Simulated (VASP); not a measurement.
# Rb2Pd (Fmmm) in VASP: a series of runs, part 2 of 3

VASP 6.6.1. The steps go on from the part before.

### Step 3. Single point, PBEsol

The input, INCAR:

```
SYSTEM = Rb2Pd
PREC = Accurate
ENCUT = 520
EDIFF = 1E-7
ISMEAR = 0
SIGMA = 0.05
LREAL = .False.
LASPH = .True.
NELM = 60
ALGO = Normal
ISIF = 2
LWAVE = .False.
LCHARG = .False.
GGA = PS
NBANDS = 21
```

The input, KPOINTS:

```
Automatic mesh
0
Gamma
  6 6 6
  0 0 0
```

The input, POSCAR:

```
Rb2Pd
1.0
    0.0000000000      3.8861354273      4.5836469142
    3.4875574347      0.0000000000      4.5836469142
    3.4875574347      3.8861354273      0.0000000000
Rb Pd
2 1
Direct
    0.2500000000      0.2500000000      0.2500000000
    0.7500000000      0.7500000000      0.7500000000
    0.0000000000      0.0000000000      0.0000000000
```

Potentials or basis: VASP PAW PBE potentials, release 64 (Rb_sv, Pd).

Command:

```console
> cat potpaw_PBE.64/Rb_sv/POTCAR potpaw_PBE.64/Pd/POTCAR > POTCAR
> mpirun -np 1 vasp_std > vasp.out
```

OUTCAR:

```text
SYSTEM = Rb2Pd
   PREC = Accurate
   ENCUT = 520
   EDIFF = 1E-7
   ISMEAR = 0
   LREAL = .False.
   LASPH = .True.
   NELM = 60
   ISIF = 2
   GGA = PS

 ion  position               nearest neighbor table
   1  0.250  0.250  0.250-   3 3.47   3 3.47   3 3.47   3 3.47   2 3.49   2 3.49   2 3.89   2 3.89
                             2 4.58   2 4.58
   2  0.750  0.750  0.750-   3 3.47   3 3.47   3 3.47   3 3.47   1 3.49   1 3.49   1 3.89   1 3.89
                             1 4.58   1 4.58
   3  0.000  0.000  0.000-   2 3.47   2 3.47   1 3.47   2 3.47   1 3.47   1 3.47   1 3.47   2 3.47

  LATTYP: Found a face centered orthorhombic cell.
 ALAT       =     6.9751148694
 B/A-ratio  =     1.1142857143
 C/A-ratio  =     1.3142857143

  Lattice vectors:

 A1 = (   0.0000000000,   3.8861354273,   4.5836469142)
 A2 = (   3.4875574347,   0.0000000000,   4.5836469142)
 A3 = (   3.4875574347,   3.8861354273,   0.0000000000)

Analysis of symmetry for initial positions (statically):
=====================================================================
 Subroutine PRICEL returns:
 Original cell was already a primitive cell.

 Routine SETGRP: Setting up the symmetry group for a
 face centered orthorhombic supercell.

 Subroutine GETGRP returns: Found  8 space group operations
 (whereof  8 operations were pure point group operations)
 out of a pool of  8 trial point group operations.

The static configuration has the point symmetry D_2h.

Analysis of symmetry for dynamics (positions and initial velocities):
=====================================================================
 Subroutine PRICEL returns:
 Original cell was already a primitive cell.

 Routine SETGRP: Setting up the symmetry group for a
 face centered orthorhombic supercell.

 Subroutine GETGRP returns: Found  8 space group operations
 (whereof  8 operations were pure point group operations)
 out of a pool of  8 trial point group operations.
[... 119 lines left out ...]
   EFERMI_NEDOS =   21; number of points for ismear=-14 and -15
   IALGO  =     38    algorithm
   IMIX   =      4    mixing-type and parameters
     AMIX     =   0.40;   BMIX     =  1.00
     AMIX_MAG =   1.60;   BMIX_MAG =  1.00
  volume/ion in A,a.u.               =      41.42       279.48
  Fermi-wavevector in a.u.,A,eV,Ry     =   0.996248  1.882635 13.503913  0.992510
  Thomas-Fermi vector in A             =   2.128323
   LORBIT       =      0    0 simple, 1 ext, 2 COOP (PROOUT), +10 PAW based schemes
   GGA     = PS    functional components
   LHFCALC =     F    Hartree Fock is set to
   AEXX    =    0.0000 exact exchange contribution
   IVDW    =     0    specifies the selected vdW correction
   LEPSILON=     F    determine dielectric tensor
   LRPA    =     F    only Hartree local field effects (RPA)
 non-spin polarized calculation
 Gauss-broadening in eV      SIGMA  =   0.05
  energy-cutoff  :      520.00
  volume of cell :      124.25
 maximum number of plane-waves:      3366
 NGX is ok and might be reduce to    48
   NGX = 23   NGY = 21   NGZ = 19

 number of electron      27.9999999 magnetization

 Free energy of the ion-electron system (eV)
  ---------------------------------------------------
  ext. energy  EPLUGINS =         0.00000000
  ---------------------------------------------------
  free energy    TOTEN  =        -7.10251543 eV

  energy without entropy =       -7.10251205  energy(sigma->0) =       -7.10251374

 E-fermi :   1.2134     XC(G=0):  -7.6367

 val. band max:        1.1077629904   @ k =   0.5000   0.0000   0.5000
 cond. band min:       1.3178475008   @ k =   0.5000   0.5000   0.0000
 fundamental gap:      0.2100845104
 Fermi energy:         1.2133910232

 k-point     1 :       0.0000    0.0000    0.0000
  band No.  band energies     occupation
      1     -26.5643      2.00000
      2     -26.4001      2.00000
      3     -11.2735      2.00000
      4     -10.8045      2.00000
      5     -10.5557      2.00000
      6     -10.4521      2.00000
[... 565 lines left out ...]
     20       6.2020      0.00000
     21       6.9663      0.00000

 [... further k-points ...]

------------------------ aborting loop because EDIFF is reached ----------------------------------------

  FORCE on cell =-STRESS in cart. coord.  units (eV):
  Direction    XX          YY          ZZ          XY          YZ          ZX
  --------------------------------------------------------------------------------------
  -------------------------------------------------------------------------------------
  Total        1.8584356      0.4911492     -2.2000677     -0.0000000      0.0000000      0.0000000
  in kB       23.9650123      6.3334966    -28.3704475     -0.0000000      0.0000000      0.0000000
  external PRESSURE =       0.6426871 kB  Pullay stress =       0.0000000 kB

 VOLUME and BASIS-vectors are now :
 -----------------------------------------------------------------------------
  energy-cutoff  :      520.00
  volume of cell :      124.25
      direct lattice vectors                 reciprocal lattice vectors
     0.000000000  3.886135427  4.583646914    -0.143366815  0.128662526  0.109083446
     3.487557435  0.000000000  4.583646914     0.143366815 -0.128662526  0.109083446
     3.487557435  3.886135427  0.000000000     0.143366815  0.128662526 -0.109083446

 POSITION                                       TOTAL-FORCE (eV/Angst)
 -----------------------------------------------------------------------------------
      1.74378      1.94307      2.29182        -0.000000      0.000000     -0.000000
      5.23134      5.82920      6.87547         0.000000     -0.000000      0.000000
      0.00000      0.00000      0.00000         0.000000      0.000000      0.000000
 -----------------------------------------------------------------------------------
    total drift:                               -0.000000     -0.000000     -0.000000

  FREE ENERGIE OF THE ION-ELECTRON SYSTEM (eV)
  ---------------------------------------------------
  free  energy   TOTEN  =        -7.1025154280 eV

  energy  without entropy=       -7.1025120471  energy(sigma->0) =       -7.10251374
```

stdout:

```text
POSCAR found type information on POSCAR RbPd
 POSCAR found :  2 types and       3 ions
 scaLAPACK will be used
 -----------------------------------------------------------------------------
|                                                                             |
|                                                                             |
|     You enforced a specific xc type in the INCAR file but a different       |
|     I HOPE YOU KNOW WHAT YOU ARE DOING!                                     |
|                                                                             |
 -----------------------------------------------------------------------------

 LDA part: xc-table for (Slater+PW92), standard interpolation
 POSCAR, INCAR and KPOINTS ok, starting setup
 FFT: planning ... GRIDC
 FFT: planning ... GRID_SOFT
 FFT: planning ... GRID
 WAVECAR not read
 entering main loop
```

Run time: 3.1 min. Hardware: 1 thread of AMD EPYC 7R13 (Zen 3), shared host; peak memory 0.31 GiB.

Results:

```yaml
Free_energy: -7.1025 eV
Pressure: 0.1 GPa
```

Stress tensor (GPa, compression positive):
```
 2.40  0.00  0.00
 0.00  0.63  0.00
 0.00  0.00 -2.84
```

Caveat: the cell differs from its parent crystal (strain +e along x and -e along y -0.0500, strain +e along z and -e/2 along x and y +0.1500); the stress differs along the axes, from -3 to 2 GPa; the PAW data sets were made with another functional, which shifts forces and pressure a little.

### Step 4. Single point, PBEsol

Edit INCAR of step 3 so:

```diff
@@ -8,3 +8,3 @@
 LASPH = .True.
-NELM = 60
+NELM = 80
 ALGO = Normal
```

KPOINTS is that of step 3.

The input, POSCAR:

```
Rb2Pd
1.0
    0.0000000000      4.4840024161      3.3879129366
    4.0854244235      0.0000000000      3.3879129366
    4.0854244235      4.4840024161      0.0000000000
Rb Pd
2 1
Direct
    0.2500000000      0.2500000000      0.2500000000
    0.7500000000      0.7500000000      0.7500000000
    0.0000000000      0.0000000000      0.0000000000
```

Potentials or basis: VASP PAW PBE potentials, release 64 (Rb_sv, Pd).

Command:

```console
> cat potpaw_PBE.64/Rb_sv/POTCAR potpaw_PBE.64/Pd/POTCAR > POTCAR
> mpirun -np 1 vasp_std > vasp.out
```

OUTCAR:

```text
SYSTEM = Rb2Pd
   PREC = Accurate
   ENCUT = 520
   EDIFF = 1E-7
   ISMEAR = 0
   LREAL = .False.
   LASPH = .True.
   NELM = 80
   ISIF = 2
   GGA = PS

 ion  position               nearest neighbor table
   1  0.250  0.250  0.250-   2 3.39   2 3.39   3 3.47   3 3.47   3 3.47   3 3.47   2 4.09   2 4.09
                             2 4.48   2 4.48
   2  0.750  0.750  0.750-   1 3.39   1 3.39   3 3.47   3 3.47   3 3.47   3 3.47   1 4.09   1 4.09
                             1 4.48   1 4.48
   3  0.000  0.000  0.000-   2 3.47   2 3.47   2 3.47   1 3.47   1 3.47   1 3.47   2 3.47   1 3.47

  LATTYP: Found a face centered orthorhombic cell.
[... 776 lines left out ...]
  --------------------------------------------------------------------------------------
  -------------------------------------------------------------------------------------
  Total       -0.2183437     -1.7932389      2.2707671      0.0000000      0.0000000     -0.0000000
  in kB       -2.8182914    -23.1464013     29.3101419      0.0000000      0.0000000     -0.0000000
  external PRESSURE =       1.1151498 kB  Pullay stress =       0.0000000 kB

 VOLUME and BASIS-vectors are now :
 -----------------------------------------------------------------------------
  energy-cutoff  :      520.00
  volume of cell :      124.13
      direct lattice vectors                 reciprocal lattice vectors
     0.000000000  4.484002416  3.387912937    -0.122386305  0.111507522  0.147583486
     4.085424424  0.000000000  3.387912937     0.122386305 -0.111507522  0.147583486
     4.085424424  4.484002416  0.000000000     0.122386305  0.111507522 -0.147583486

 POSITION                                       TOTAL-FORCE (eV/Angst)
 -----------------------------------------------------------------------------------
      2.04271      2.24200      1.69396        -0.000000     -0.000000     -0.000000
      6.12814      6.72600      5.08187        -0.000000      0.000000      0.000000
      0.00000      0.00000      0.00000         0.000000      0.000000      0.000000
 -----------------------------------------------------------------------------------
    total drift:                               -0.000000     -0.000000      0.000000

  FREE ENERGIE OF THE ION-ELECTRON SYSTEM (eV)
  ---------------------------------------------------
  free  energy   TOTEN  =        -7.0938357380 eV

  energy  without entropy=       -7.0938357379  energy(sigma->0) =       -7.09383574
```

OSZICAR:

```text
N       E                     dE             d eps       ncg     rms          rms(c)
DAV:   1     0.165219300225E+03    0.16522E+03   -0.11956E+04  1932   0.112E+03
DAV:   2     0.370108643477E+01   -0.16152E+03   -0.15395E+03  2493   0.238E+02
DAV:   3    -0.744595328307E+01   -0.11147E+02   -0.11084E+02  2722   0.589E+01
DAV:   4    -0.800185712861E+01   -0.55590E+00   -0.55534E+00  2890   0.931E+00
DAV:   5    -0.801049000968E+01   -0.86329E-02   -0.86324E-02  2564   0.120E+00    0.468E+00
DAV:   6    -0.725260430390E+01    0.75789E+00   -0.39952E+00  2092   0.780E+00    0.456E+00
DAV:   7    -0.714778926519E+01    0.10482E+00   -0.56411E-01  2556   0.375E+00    0.224E+00
DAV:   8    -0.709038667214E+01    0.57403E-01   -0.18395E-01  2072   0.185E+00    0.528E-01
DAV:   9    -0.709280892296E+01   -0.24223E-02   -0.25113E-02  2649   0.679E-01    0.272E-01
DAV:  10    -0.709369394264E+01   -0.88502E-03   -0.28667E-03  2157   0.306E-01    0.344E-02
DAV:  11    -0.709377209706E+01   -0.78154E-04   -0.13552E-04  2776   0.700E-02    0.253E-02
DAV:  12    -0.709383314014E+01   -0.61043E-04   -0.92021E-05  2127   0.426E-02    0.731E-03
DAV:  13    -0.709383560377E+01   -0.24636E-05   -0.10683E-05  2479   0.180E-02    0.709E-03
DAV:  14    -0.709383573813E+01   -0.13436E-06   -0.70662E-06  2197   0.120E-02    0.155E-03
DAV:  15    -0.709383574228E+01   -0.41550E-08   -0.10589E-06  2027   0.458E-03    0.102E-03
DAV:  16    -0.709383573798E+01    0.43001E-08   -0.23979E-07  1739   0.211E-03
   1 F= -.70938357E+01 E0= -.70938357E+01  d E =-.108353E-09
```

stdout:

```text
POSCAR found type information on POSCAR RbPd
 POSCAR found :  2 types and       3 ions
 scaLAPACK will be used
 -----------------------------------------------------------------------------
|                                                                             |
|                                                                             |
|     You enforced a specific xc type in the INCAR file but a different       |
|     I HOPE YOU KNOW WHAT YOU ARE DOING!                                     |
|                                                                             |
 -----------------------------------------------------------------------------

 LDA part: xc-table for (Slater+PW92), standard interpolation
 POSCAR, INCAR and KPOINTS ok, starting setup
 FFT: planning ... GRIDC
 FFT: planning ... GRID_SOFT
 FFT: planning ... GRID
 WAVECAR not read
 entering main loop
```

Wall time 2.6 min (1 thread of AMD EPYC 7R13 (Zen 3), shared host); peak memory 0.29 GiB.

What came out:

* Free energy: -7.0938 eV
* Pressure: 0.1 GPa
* Band gap on the k mesh: 0.39 eV (least direct gap 0.62 eV)

Stress tensor (GPa, compression positive):
```
-0.28  0.00  0.00
 0.00 -2.31  0.00
 0.00  0.00  2.93
```

Caveat: the cell differs from its parent crystal (strain +e along x and -e along y -0.0500, strain +e along z and -e/2 along x and y -0.1500); the stress differs along the axes, from -2 to 3 GPa; the PAW data sets were made with another functional, which shifts forces and pressure a little. A k mesh can miss the band edges.

[end of part 2 of 3]
